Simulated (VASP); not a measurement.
# LiAl16O24 (a cell with a defect) in VASP: a series of runs, part 3 of 4

VASP 6.6.1.

### Step 6. Single point, r2SCANh

POSCAR reads:

```
LiAl16O24
1.0
    2.4039417600      1.3879164200      4.3742070900
   -4.8078835200      2.7758328500      8.7484141900
    0.0000000000     -5.5516656900      8.7484141900
Al O Li
16 24 1
Direct
    0.6442335300      0.3231103100      0.3275346700
    0.8522979900      0.4276274400      0.4256077200
    0.1456352200      0.0735163300      0.0757306400
    0.3512043500      0.1729201800      0.1816955500
    0.6399614500      0.3203143800      0.8173614400
    0.8313336200      0.4165684300      0.9195217700
    0.1446489400      0.0727459700      0.5749176300
    0.3507110500      0.1749123300      0.6766586100
    0.6458078300      0.8262754200      0.3248734000
    0.8518084000      0.9285291100      0.4265534400
    0.1653742200      0.5848715100      0.0816899700
    0.3564956600      0.6809933900      0.1840927000
    0.6454795100      0.8282593600      0.8198240200
    0.8507925600      0.9278234000      0.9257235900
    0.1442767600      0.5736768600      0.5757663600
    0.3521374000      0.6780972400      0.6740076800
    0.4437048700      0.0236668800      0.3799236000
    0.9439677100      0.1310921500      0.2731878900
    0.0615100800      0.3761263300      0.2208933800
    0.7459608600      0.2137617600      0.0332160200
    0.2476721400      0.2854709900      0.4648733200
    0.5709409400      0.4761928100      0.1178512800
    0.4435004900      0.0236097100      0.8798973600
    0.9431416100      0.1271454700      0.7726413600
    0.0449531400      0.3718852900      0.7236671600
    0.7480682000      0.2163514300      0.5339321300
    0.2340296700      0.2912123100      0.9619256900
    0.5484973400      0.4777437100      0.6215089900
    0.4480446200      0.5235176000      0.3798868900
    0.9515666200      0.6294134400      0.2777043600
    0.0533306700      0.8741293400      0.2288212300
    0.7625133100      0.7100199300      0.0394637800
    0.2484111300      0.7849100100      0.4675054300
    0.5530177300      0.9776552700      0.1215821300
    0.4254855300      0.5250761200      0.8835754300
    0.9350724300      0.6251162800      0.7805394800
    0.0525820500      0.8701754500      0.7282650300
    0.7487645400      0.7157481800      0.5365742900
    0.2505348500      0.7875719600      0.9681983900
    0.5528073800      0.9775662800      0.6215816100
    0.9981474200      0.5002088300      0.0012727900
```

INCAR.step1 reads:

```
SYSTEM = LiAl16O24
PREC = Accurate
ENCUT = 520
EDIFF = 1E-5
ISMEAR = -1
SIGMA = 0.01
LREAL = Auto
LASPH = .True.
NELM = 80
ALGO = Normal
ISIF = 2
LWAVE = .True.
LCHARG = .False.
NBANDS = 124
GGA = PE
NELECT = 194.0
```

INCAR.step2 reads:

```
SYSTEM = LiAl16O24
PREC = Accurate
ENCUT = 520
EDIFF = 1E-7
ISMEAR = -1
SIGMA = 0.01
LREAL = Auto
LASPH = .True.
NELM = 80
ALGO = Normal
ISIF = 2
LWAVE = .False.
LCHARG = .False.
METAGGA = R2SCAN
LHFCALC = .True.
AEXX = 0.1
LMIXTAU = .True.
PRECFOCK = Fast
NBANDS = 124
ISTART = 1
NELECT = 194.0
```

KPOINTS reads:

```
regular mesh
0
Gamma
  1 1 1
  0 0 0
```

Potentials or basis: VASP PAW PBE potentials, release 64 (Al, O, Li_sv).

On the command line:

```
cat potpaw_PBE.64/Al/POTCAR potpaw_PBE.64/O/POTCAR potpaw_PBE.64/Li_sv/POTCAR > POTCAR
cp INCAR.step1 INCAR
mpirun -np 1 vasp_gam > vasp.out
cp INCAR.step2 INCAR
mpirun -np 1 vasp_gam > vasp.out
```

OUTCAR:

```text
SYSTEM = LiAl16O24
   PREC = Accurate
   ENCUT = 520
   EDIFF = 1E-7
   ISMEAR = -1
   LREAL = Auto
   LASPH = .True.
   NELM = 80
   ISIF = 2
   METAGGA = R2SCAN
   LHFCALC = .True.
   AEXX = 0.1
   PRECFOCK = Fast
   ISTART = 1
   NELECT = 194.0

 ion  position               nearest neighbor table
   1  0.644  0.323  0.328-  21 1.83  18 1.86  22 1.93  29 1.97  26 2.01  19 2.03   2 2.68   8 2.80
                            41 2.80   4 2.83  12 2.85  10 3.22   2 3.24
   2  0.852  0.428  0.426-  21 1.83  28 1.87  30 1.91  29 1.95  19 1.99  26 2.05   1 2.68  11 2.79
[... 430 lines left out ...]
  Total      -31.8621223    -25.9431074    -19.2637210     -5.7231787     -0.7831438     -0.6348155
  in kB     -145.7429126   -118.6683043    -88.1156245    -26.1788188     -3.5822366     -2.9037569
  external PRESSURE =    -117.5089471 kB  Pullay stress =       0.0000000 kB

 VOLUME and BASIS-vectors are now :
 -----------------------------------------------------------------------------
  energy-cutoff  :      520.00
  volume of cell :      350.27
      direct lattice vectors                 reciprocal lattice vectors
     2.403941760  1.387916420  4.374207090     0.207991728  0.120084080  0.076204287
    -4.807883520  2.775832850  8.748414190    -0.103995864  0.060042040  0.038102144
     0.000000000 -5.551665690  8.748414190    -0.000000000 -0.120084080  0.038102144

 POSITION                                       TOTAL-FORCE (eV/Angst)
 -----------------------------------------------------------------------------------
     -0.00478     -0.02732      8.51012        -0.004945     -0.029611      0.029987
     -0.00711      0.00711     11.19258        -0.005803      0.001031     -0.026284
     -0.00336     -0.01423      1.94271         0.014888     -0.028534      0.021338
      0.01289     -0.04127      4.63857         0.050368     -0.034360     -0.022529
     -0.00160     -2.76037     12.75218         0.016281      0.040178      0.010162
     -0.00433     -2.79473     15.32510         0.021130      0.004888     -0.065388
[... 33 lines left out ...]
     -3.37111      0.03000     16.40810        -0.021966     -0.033646      0.014578
     -0.00546      2.76678      8.75327        -0.029821      0.009806     -0.017508
 -----------------------------------------------------------------------------------
    total drift:                               -0.035879     -0.009446     -0.019330

  FREE ENERGIE OF THE ION-ELECTRON SYSTEM (eV)
  ---------------------------------------------------
  free  energy   TOTEN  =      -418.3079364183 eV

  energy  without entropy=     -418.3079364183  energy(sigma->0) =     -418.30793642
```

OUTCAR.step1:

```text
SYSTEM = LiAl16O24
   PREC = Accurate
   ENCUT = 520
   EDIFF = 1E-5
   ISMEAR = -1
   LREAL = Auto
   LASPH = .True.
[... 451 lines left out ...]
     -0.00433     -2.79473     15.32510        -0.000756     -0.004402     -0.005800
[... 33 lines left out ...]
     -3.37111      0.03000     16.40810         0.002268      0.000646      0.000227
     -0.00546      2.76678      8.75327        -0.001114      0.017060     -0.005751
 -----------------------------------------------------------------------------------
    total drift:                               -0.003110     -0.000848     -0.006614

  FREE ENERGIE OF THE ION-ELECTRON SYSTEM (eV)
  ---------------------------------------------------
  free  energy   TOTEN  =      -307.8770564356 eV

  energy  without entropy=     -307.8770564356  energy(sigma->0) =     -307.87705644
```

OSZICAR.step1:

```text
N       E                     dE             d eps       ncg     rms          rms(c)
DAV:   1     0.204036226585E+04    0.20404E+04   -0.11449E+05   248   0.160E+03
DAV:   2    -0.124015197582E+03   -0.21644E+04   -0.20561E+04   364   0.391E+02
DAV:   3    -0.334616714752E+03   -0.21060E+03   -0.20883E+03   304   0.128E+02
DAV:   4    -0.339649710323E+03   -0.50330E+01   -0.50179E+01   336   0.199E+01
DAV:   5    -0.339804564934E+03   -0.15485E+00   -0.15478E+00   400   0.288E+00    0.348E+01
DAV:   6    -0.307763471275E+03    0.32041E+02   -0.13489E+02   280   0.318E+01    0.119E+01
DAV:   7    -0.307813778346E+03   -0.50307E-01   -0.30685E+00   312   0.505E+00    0.665E+00
DAV:   8    -0.307844766398E+03   -0.30988E-01   -0.33475E-01   296   0.245E+00    0.181E+00
DAV:   9    -0.307873279840E+03   -0.28513E-01   -0.90502E-02   304   0.113E+00    0.535E-01
DAV:  10    -0.307877195237E+03   -0.39154E-02   -0.14969E-02   312   0.418E-01    0.263E-01
DAV:  11    -0.307876816082E+03    0.37915E-03   -0.27409E-03   304   0.226E-01    0.158E-01
DAV:  12    -0.307877064465E+03   -0.24838E-03   -0.82164E-04   272   0.926E-02    0.333E-02
DAV:  13    -0.307877052570E+03    0.11895E-04   -0.13284E-04   296   0.506E-02    0.175E-02
DAV:  14    -0.307877056436E+03   -0.38656E-05   -0.28406E-05   224   0.183E-02
   1 F= -.30787706E+03 E0= -.30787706E+03  d E =-.142791E-13
```

Run time: 19 min. Hardware: 1 thread of Intel Xeon Platinum 8259CL at 2.50GHz (Skylake/Cascade Lake), shared host; peak memory 0.7 GiB.

Results:

```
Free energy   : -418.3079 eV
Largest force : 0.130 eV/Å
```

Forces in eV/Å, atoms in the order of the input:
```
Al  -0.005 -0.030  0.030
Al  -0.006  0.001 -0.026
Al   0.015 -0.029  0.021
Al   0.050 -0.034 -0.023
Al   0.016  0.040  0.010
Al   0.021  0.005 -0.065
Al   0.005 -0.014  0.047
Al   0.013  0.002 -0.056
Al  -0.014  0.001  0.057
Al  -0.001  0.016 -0.046
Al  -0.021 -0.017  0.065
Al  -0.013 -0.039 -0.011
Al  -0.049  0.033  0.022
Al  -0.012  0.031 -0.021
Al   0.006  0.000  0.024
Al   0.005  0.032 -0.029
O    0.023  0.034 -0.014
O    0.039  0.021  0.018
O   -0.042 -0.005 -0.016
O   -0.079  0.087  0.052
O    0.033 -0.045  0.015
O   -0.070 -0.031 -0.047
O    0.041  0.026  0.000
O    0.008  0.010 -0.008
O   -0.047 -0.072  0.039
O   -0.039  0.065 -0.017
O    0.024 -0.027 -0.020
O   -0.015 -0.063 -0.001
O    0.017  0.060  0.005
O    0.052  0.074 -0.038
O   -0.008 -0.007  0.009
O   -0.025  0.025  0.023
O    0.038 -0.067  0.015
O   -0.039 -0.028  0.001
O    0.071  0.029  0.051
O    0.044  0.004  0.015
O   -0.038 -0.023 -0.018
O   -0.027  0.046 -0.008
O    0.080 -0.088 -0.053
O   -0.022 -0.034  0.015
Li  -0.030  0.010 -0.018
```

Levels at points of the mesh, in eV from the Fermi level:
| k point | band 94 | band 95 | band 96 | band 97 | band 98 | band 99 | band 100 | band 101 |
| --- | --- | --- | --- | --- | --- | --- | --- | --- |
| (0.00, 0.00, 0.00) | -0.63 | -0.62 | -0.38 | -0.37 | 7.27 | 10.17 | 10.45 | 10.59 |

Caveat: the k points lie up to 1.22 Å⁻¹ apart; the cell carries a net charge on a neutralising background, which shifts energy and pressure; the cell is charged against a uniform background, so pressure and absolute levels hang on convention; the cutoff is under 1.25 times the usual one of these potentials, so pressure, stress and relaxed cells hold a basis-set (Pulay) error; the PAW data sets were made with another functional, which shifts forces and pressure a little.

[end of part 3 of 4]
